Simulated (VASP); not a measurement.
# YTl (Pm-3m) in VASP: settings compared

The runs below take YTl through electric field gradients, with r2SCAN, LDA.

All numbers are computed with VASP 6.6.1; they aren't measurements. Logs are shortened: lines on timing, memory, paths and dates and some standing lists are left out, and cuts for length are marked.

## 1. Starting point

The structure is cubic, space group Pm-3m (No. 221). The conventional cell has a = 3.778 Å, b = 3.778 Å, c = 3.778 Å, α = 90.00°, β = 90.00°, γ = 90.00°. Around Y (site symmetry m-3m) lie 8 Tl at 3.27 Å. Tl (site symmetry m-3m) is surrounded by 8 Y at 3.27 Å.

The cell comes from a database or a generator and needn't be the stable form of this composition.

## 2. Electric field gradients, r2SCAN (volume scaled by 0.97, PAW files)

The input, POSCAR:

```
YTl
1.0
    3.7394429136      0.0000000000      0.0000000000
    0.0000000000      3.7394429136      0.0000000000
    0.0000000000      0.0000000000      3.7394429136
Y Tl
1 1
Direct
    0.5000000000      0.5000000000      0.5000000000
    0.0000000000      0.0000000000      0.0000000000
```

The input, INCAR.step1:

```
SYSTEM = YTl
PREC = Accurate
ENCUT = 520
ISMEAR = -1
SIGMA = 0.08
LREAL = .False.
LASPH = .True.
NELM = 100
NBANDS = 19
GGA = PE
ALGO = Normal
EDIFF = 1E-4
LWAVE = .True.
LCHARG = .False.
```

The input, INCAR.step2:

```
SYSTEM = YTl
PREC = Accurate
ENCUT = 520
EDIFF = 1E-8
ISMEAR = -1
SIGMA = 0.08
LREAL = .False.
LASPH = .True.
NELM = 100
ALGO = Normal
ISIF = 2
LWAVE = .False.
LCHARG = .False.
METAGGA = R2SCAN
LMIXTAU = .True.
LEFG = .True.
NBANDS = 19
ISTART = 1
```

The input, KPOINTS:

```
regular mesh
0
Gamma
  11 11 11
  0 0 0
```

Potentials or basis: VASP PAW PBE potentials, release 64 (Y_sv, Tl_d).

Launch:

```console
$ cat potpaw_PBE.64/Y_sv/POTCAR potpaw_PBE.64/Tl_d/POTCAR > POTCAR
$ cp INCAR.step1 INCAR
$ mpirun -np 1 vasp_std > vasp.out
$ cp INCAR.step2 INCAR
$ mpirun -np 1 vasp_std > vasp.out
```

OUTCAR:

```text
SYSTEM = YTl
   PREC = Accurate
   ENCUT = 520
   EDIFF = 1E-8
   ISMEAR = -1
   LREAL = .False.
   LASPH = .True.
   NELM = 100
   ISIF = 2
   METAGGA = R2SCAN
   ISTART = 1

 ion  position               nearest neighbor table
   1  0.500  0.500  0.500-   2 3.24   2 3.24   2 3.24   2 3.24   2 3.24   2 3.24   2 3.24   2 3.24

   2  0.000  0.000  0.000-   1 3.24   1 3.24   1 3.24   1 3.24   1 3.24   1 3.24   1 3.24   1 3.24

  LATTYP: Found a simple cubic cell.
 ALAT       =     3.7394429136

  Lattice vectors:

 A1 = (   3.7394429136,   0.0000000000,   0.0000000000)
 A2 = (   0.0000000000,   3.7394429136,   0.0000000000)
 A3 = (   0.0000000000,   0.0000000000,   3.7394429136)

Analysis of symmetry for initial positions (statically):
=====================================================================
 Subroutine PRICEL returns:
 Original cell was already a primitive cell.

 Routine SETGRP: Setting up the symmetry group for a
 simple cubic supercell.

 Subroutine GETGRP returns: Found 48 space group operations
 (whereof 48 operations were pure point group operations)
 out of a pool of 48 trial point group operations.

The static configuration has the point symmetry O_h .

Analysis of symmetry for dynamics (positions and initial velocities):
=====================================================================
 Subroutine PRICEL returns:
 Original cell was already a primitive cell.

 Routine SETGRP: Setting up the symmetry group for a
 simple cubic supercell.

 Subroutine GETGRP returns: Found 48 space group operations
 (whereof 48 operations were pure point group operations)
 out of a pool of 48 trial point group operations.

The dynamic configuration has the point symmetry O_h .

 Subroutine INISYM returns: Found 48 space group operations
 (whereof 48 operations are pure point group operations),
 and found     1 'primitive' translations

----------------------------------------------------------------------------------------

                                     Primitive cell

  volume of cell :      52.2903

  direct lattice vectors                    reciprocal lattice vectors
     3.739442914  0.000000000  0.000000000     0.267419512  0.000000000  0.000000000
     0.000000000  3.739442914  0.000000000     0.000000000  0.267419512  0.000000000
     0.000000000  0.000000000  3.739442914     0.000000000  0.000000000  0.267419512

  length of vectors
     3.739442914  3.739442914  3.739442914     0.267419512  0.267419512  0.267419512

  position of ions in fractional coordinates (direct lattice)
     0.500000000  0.500000000  0.500000000
     0.000000000  0.000000000  0.000000000

  ion indices of the primitive-cell ions
   primitive index   ion index
                 1           1
                 2           2

----------------------------------------------------------------------------------------

 KPOINTS: regular mesh

Automatic generation of k-mesh.
 Grid dimensions read from file:
 generate k-points for:   11   11   11

 Generating k-lattice:

  Cartesian coordinates                     Fractional coordinates (reciprocal lattice)
     0.024310865  0.000000000  0.000000000     0.090909091  0.000000000  0.000000000
     0.000000000  0.024310865  0.000000000     0.000000000  0.090909091  0.000000000
     0.000000000  0.000000000  0.024310865     0.000000000  0.000000000  0.090909091

  Length of vectors
     0.024310865  0.024310865  0.024310865

  Shift w.r.t. Gamma in fractional coordinates (k-lattice)
     0.000000000  0.000000000  0.000000000

 Subroutine IBZKPT returns following result:
 ===========================================

 Found     56 irreducible k-points:

 Following reciprocal coordinates:
            Coordinates               Weight
  0.000000  0.000000  0.000000      1.000000
  0.090909  0.000000  0.000000      6.000000
  0.181818  0.000000  0.000000      6.000000
  0.272727  0.000000  0.000000      6.000000
  0.363636  0.000000  0.000000      6.000000
  0.454545  0.000000  0.000000      6.000000
[... 16 lines left out ...]
  0.181818  0.090909  0.090909     24.000000
  0.272727  0.090909  0.090909     24.000000
 [... further k-points ...]
   k-points           NKPTS =     56   k-points in BZ     NKDIM =     56   number of bands    NBANDS=     19
   number of dos      NEDOS =    301   number of ions     NIONS =      2
   total plane-waves  NPLWV =  21952
   dimension x,y,z NGX =    28 NGY =   28 NGZ =   28
   dimension x,y,z NGXF=    56 NGYF=   56 NGZF=   56
   ions per type =               1   1
   NGX,Y,Z   is equivalent  to a cutoff of  12.45, 12.45, 12.45 a.u.
   NGXF,Y,Z  is equivalent  to a cutoff of  24.90, 24.90, 24.90 a.u.
 SYSTEM =  YTl
   PREC   = accura    normal or accurate (medium, high low for compatibility)
   ISTART =      1    job   : 0-new  1-cont  2-samecut
   ICHARG =      0    charge: 1-file 2-atom 10-const
   ISPIN  =      1    spin polarized calculation?
   LNONCOLLINEAR =      F non collinear calculations
   LSORBIT =      F    spin-orbit coupling
   LASPH  =      T    aspherical Exc in radial PAW
   ENCUT  =  520.0 eV  38.22 Ry    6.18 a.u.   6.95  6.95  6.95*2*pi/ulx,y,z
   NELM   =    100;   NELMIN=  2; NELMDL=  0     # of ELM steps
   EDIFF  = 0.1E-07   stopping-criterion for ELM
   LREAL  =      F    real-space projection
   EDIFFG = 0.1E-06   stopping-criterion for IOM
   NSW    =      0    number of steps for IOM
   IBRION =     -1    ionic relax: 0-MD 1-quasi-New 2-CG
   NFREE  =      0    steps in history (QN), initial steepest desc. (CG)
   ISIF   =      2    stress and relaxation
   ISYM   =      2    0-nonsym 1-usesym 2-fastsym
   POTIM  = 0.5000    time-step for ionic-motion
   TEBEG  =    0.0;   TEEND  =   0.0 temperature during run
   PSTRESS=    0.0 pullay stress
   NELECT =      24.0000    total number of electrons
   NUPDOWN=      -1.0000    fix difference up-down
   EMIN   =  10.00;   EMAX   =-10.00  energy-range for DOS
   EFERMI =   0.00;   METHOD = LEGACY
   ISMEAR =    -1;   SIGMA  =   0.08  broadening in eV -4-tet -1-fermi 0-gaus
   EFERMI_NEDOS =   21; number of points for ismear=-14 and -15
   IALGO  =     38    algorithm
   IMIX   =      4    mixing-type and parameters
     AMIX     =   0.40;   BMIX     =  1.00
     AMIX_MAG =   1.60;   BMIX_MAG =  1.00
  volume/ion in A,a.u.               =      26.15       176.44
  Fermi-wavevector in a.u.,A,eV,Ry     =   1.262811  2.386367 21.697095  1.594691
  Thomas-Fermi vector in A             =   2.396200
   LORBIT       =      0    0 simple, 1 ext, 2 COOP (PROOUT), +10 PAW based schemes
   METAGGA = R2SCAN    functional components
   LHFCALC =     F    Hartree Fock is set to
   AEXX    =    0.0000 exact exchange contribution
   IVDW    =     0    specifies the selected vdW correction
   LEPSILON=     F    determine dielectric tensor
   LRPA    =     F    only Hartree local field effects (RPA)
 non-spin polarized calculation
  energy-cutoff  :      520.00
  volume of cell :       52.29
 maximum number of plane-waves:      1430
 NGX is ok and might be reduce to    28
   NGX = 13   NGY = 13   NGZ = 13

 number of electron      24.0000013 magnetization

 Free energy of the ion-electron system (eV)
  ---------------------------------------------------
  ext. energy  EPLUGINS =         0.00000000
  ---------------------------------------------------
  free energy    TOTEN  =       -74.41127985 eV

  energy without entropy =      -74.38660744  energy(sigma->0) =      -74.39894365

 E-fermi :   6.3200     XC(G=0): -11.3249

 val. band max:        6.3157560867   @ k =   0.3636   0.0909   0.0000
 cond. band min:       6.3398554102   @ k =   0.4545   0.0000   0.0000
 fundamental gap:      0.0240993235
 Fermi energy:         6.3199921302

 k-point     1 :       0.0000    0.0000    0.0000
  band No.  band energies     occupation
      1     -38.4158      2.00000
      2     -17.6734      2.00000
      3     -17.6734      2.00000
      4     -17.6734      2.00000
      5      -6.0458      2.00000
      6      -6.0458      2.00000
[... 11 lines left out ...]
     18      10.0903      0.00000
     19      12.5757      0.00000

 k-point     2 :       0.0909    0.0000    0.0000
  band No.  band energies     occupation
      1     -38.4147      2.00000
      2     -17.6932      2.00000
      3     -17.6722      2.00000
      4     -17.6722      2.00000
      5      -6.0420      2.00000
      6      -6.0208      2.00000
[... 11 lines left out ...]
     18      10.7674      0.00000
     19      13.2252      0.00000

 k-point     3 :       0.1818    0.0000    0.0000
  band No.  band energies     occupation
      1     -38.4116      2.00000
      2     -17.7457      2.00000
      3     -17.6688      2.00000
      4     -17.6688      2.00000
      5      -6.0316      2.00000
      6      -5.9544      2.00000
[... 11 lines left out ...]
     18      11.7669      0.00000
     19      14.2147      0.00000

 k-point     4 :       0.2727    0.0000    0.0000
  band No.  band energies     occupation
      1     -38.4075      2.00000
      2     -17.8136      2.00000
      3     -17.6644      2.00000
      4     -17.6644      2.00000
      5      -6.0180      2.00000
      6      -5.8689      2.00000
[... 11 lines left out ...]
     18      12.8670      0.00000
     19      14.7229      0.00000

 k-point     5 :       0.3636    0.0000    0.0000
  band No.  band energies     occupation
      1     -38.4037      2.00000
      2     -17.8749      2.00000
      3     -17.6604      2.00000
      4     -17.6604      2.00000
      5      -6.0054      2.00000
      6      -5.8191      2.00000
[... 11 lines left out ...]
     18      14.0582      0.00000
     19      14.4297      0.00000
[... 334 lines left out ...]
      2     -17.8664      2.00000
      3     -17.8652      2.00000
      4     -17.6328      2.00000
      5      -6.0361      2.00000
      6      -5.9009      2.00000
[... 11 lines left out ...]
     18      12.4115      0.00000
     19      12.6619      0.00000

 k-point    22 :       0.0909    0.0909    0.0909
  band No.  band energies     occupation
      1     -38.4124      2.00000
      2     -17.6946      2.00000
      3     -17.6880      2.00000
      4     -17.6880      2.00000
      5      -6.0028      2.00000
      6      -6.0028      2.00000
[... 11 lines left out ...]
     18      10.8208      0.00000
     19      14.6169      0.00000

 k-point    23 :       0.1818    0.0909    0.0909
  band No.  band energies     occupation
      1     -38.4093      2.00000
      2     -17.7422      2.00000
      3     -17.6873      2.00000
      4     -17.6846      2.00000
      5      -5.9939      2.00000
      6      -5.9359      2.00000
[... 11 lines left out ...]
     18      11.7770      0.00000
     19      15.6863      0.00000

 k-point    24 :       0.2727    0.0909    0.0909
  band No.  band energies     occupation
      1     -38.4052      2.00000
      2     -17.8085      2.00000
      3     -17.6815      2.00000
      4     -17.6800      2.00000
      5      -5.9822      2.00000
      6      -5.8500      2.00000
[... 11 lines left out ...]
     18      12.8218      0.00000
     19      15.4839      0.00000

 [... further k-points ...]

------------------------ aborting loop because EDIFF is reached ----------------------------------------

  FORCE on cell =-STRESS in cart. coord.  units (eV):
  Direction    XX          YY          ZZ          XY          YZ          ZX
  --------------------------------------------------------------------------------------
  -------------------------------------------------------------------------------------
  Total        0.6797471      0.6797471      0.6797471      0.0000000     -0.0000000      0.0000000
  in kB       20.8275023     20.8275023     20.8275023      0.0000000     -0.0000000      0.0000000
  external PRESSURE =      20.8275023 kB  Pullay stress =       0.0000000 kB

 VOLUME and BASIS-vectors are now :
 -----------------------------------------------------------------------------
  energy-cutoff  :      520.00
  volume of cell :       52.29
      direct lattice vectors                 reciprocal lattice vectors
     3.739442914  0.000000000  0.000000000     0.267419512  0.000000000  0.000000000
     0.000000000  3.739442914  0.000000000     0.000000000  0.267419512  0.000000000
     0.000000000  0.000000000  3.739442914     0.000000000  0.000000000  0.267419512

 POSITION                                       TOTAL-FORCE (eV/Angst)
 -----------------------------------------------------------------------------------
      1.86972      1.86972      1.86972         0.000000      0.000000      0.000000
      0.00000      0.00000      0.00000         0.000000      0.000000      0.000000
 -----------------------------------------------------------------------------------
    total drift:                               -0.000000      0.000000      0.000000

  FREE ENERGIE OF THE ION-ELECTRON SYSTEM (eV)
  ---------------------------------------------------
  free  energy   TOTEN  =       -74.4112798520 eV

  energy  without entropy=      -74.3866074428  energy(sigma->0) =      -74.39894365

 Electric field gradients (V/A^2)
---------------------------------------------------------------------
 ion       V_xx      V_yy      V_zz      V_xy      V_xz      V_yz
---------------------------------------------------------------------
   1      -0.000     0.000    -0.000    -0.000    -0.000     0.000
   2       0.000     0.000    -0.000    -0.000    -0.000    -0.000
---------------------------------------------------------------------

 Electric field gradients after diagonalization (V/A^2)
 (convention: |V_zz| > |V_xx| > |V_yy|)
----------------------------------------------------------------------
 ion       V_xx      V_yy      V_zz     asymmetry (V_yy - V_xx)/ V_zz
----------------------------------------------------------------------
   1       0.000    -0.000    -0.000       0.626
   2       0.000     0.000    -0.000       0.054
----------------------------------------------------------------------

           NMR quadrupolar parameters

 Cq : quadrupolar parameter    Cq=e*Q*V_zz/h
 eta: asymmetry parameters     (V_yy - V_xx)/ V_zz
 Q  : nuclear electric quadrupole moment in mb (millibarn)
----------------------------------------------------------------------
 ion       Cq(MHz)       eta       Q (mb)
----------------------------------------------------------------------
   1      -0.000       0.626       1.000
   2      -0.000       0.054       1.000
----------------------------------------------------------------------
```

It took 1.7 min on 1 thread of Intel Xeon Platinum 8559C (Emerald Rapids), shared host; peak memory 0.22 GiB.

What came out:

- Free energy: -74.4113 eV
- Pressure: 2.1 GPa
- Band gap on the k mesh: none (metal or under the smearing width)

Electric field gradients, principal values (V/Å²):
| atom | Vxx | Vyy | Vzz |
| --- | --- | --- | --- |
| 1 Y | 0.000 | 0.000 | 0.000 |
| 2 Tl | 0.000 | 0.000 | 0.000 |

Caveat: the PAW data sets were made with another functional, which shifts forces and pressure a little. Spin-orbit coupling is left out, which matters for the levels of Tl.

[end of part 1 of 3]
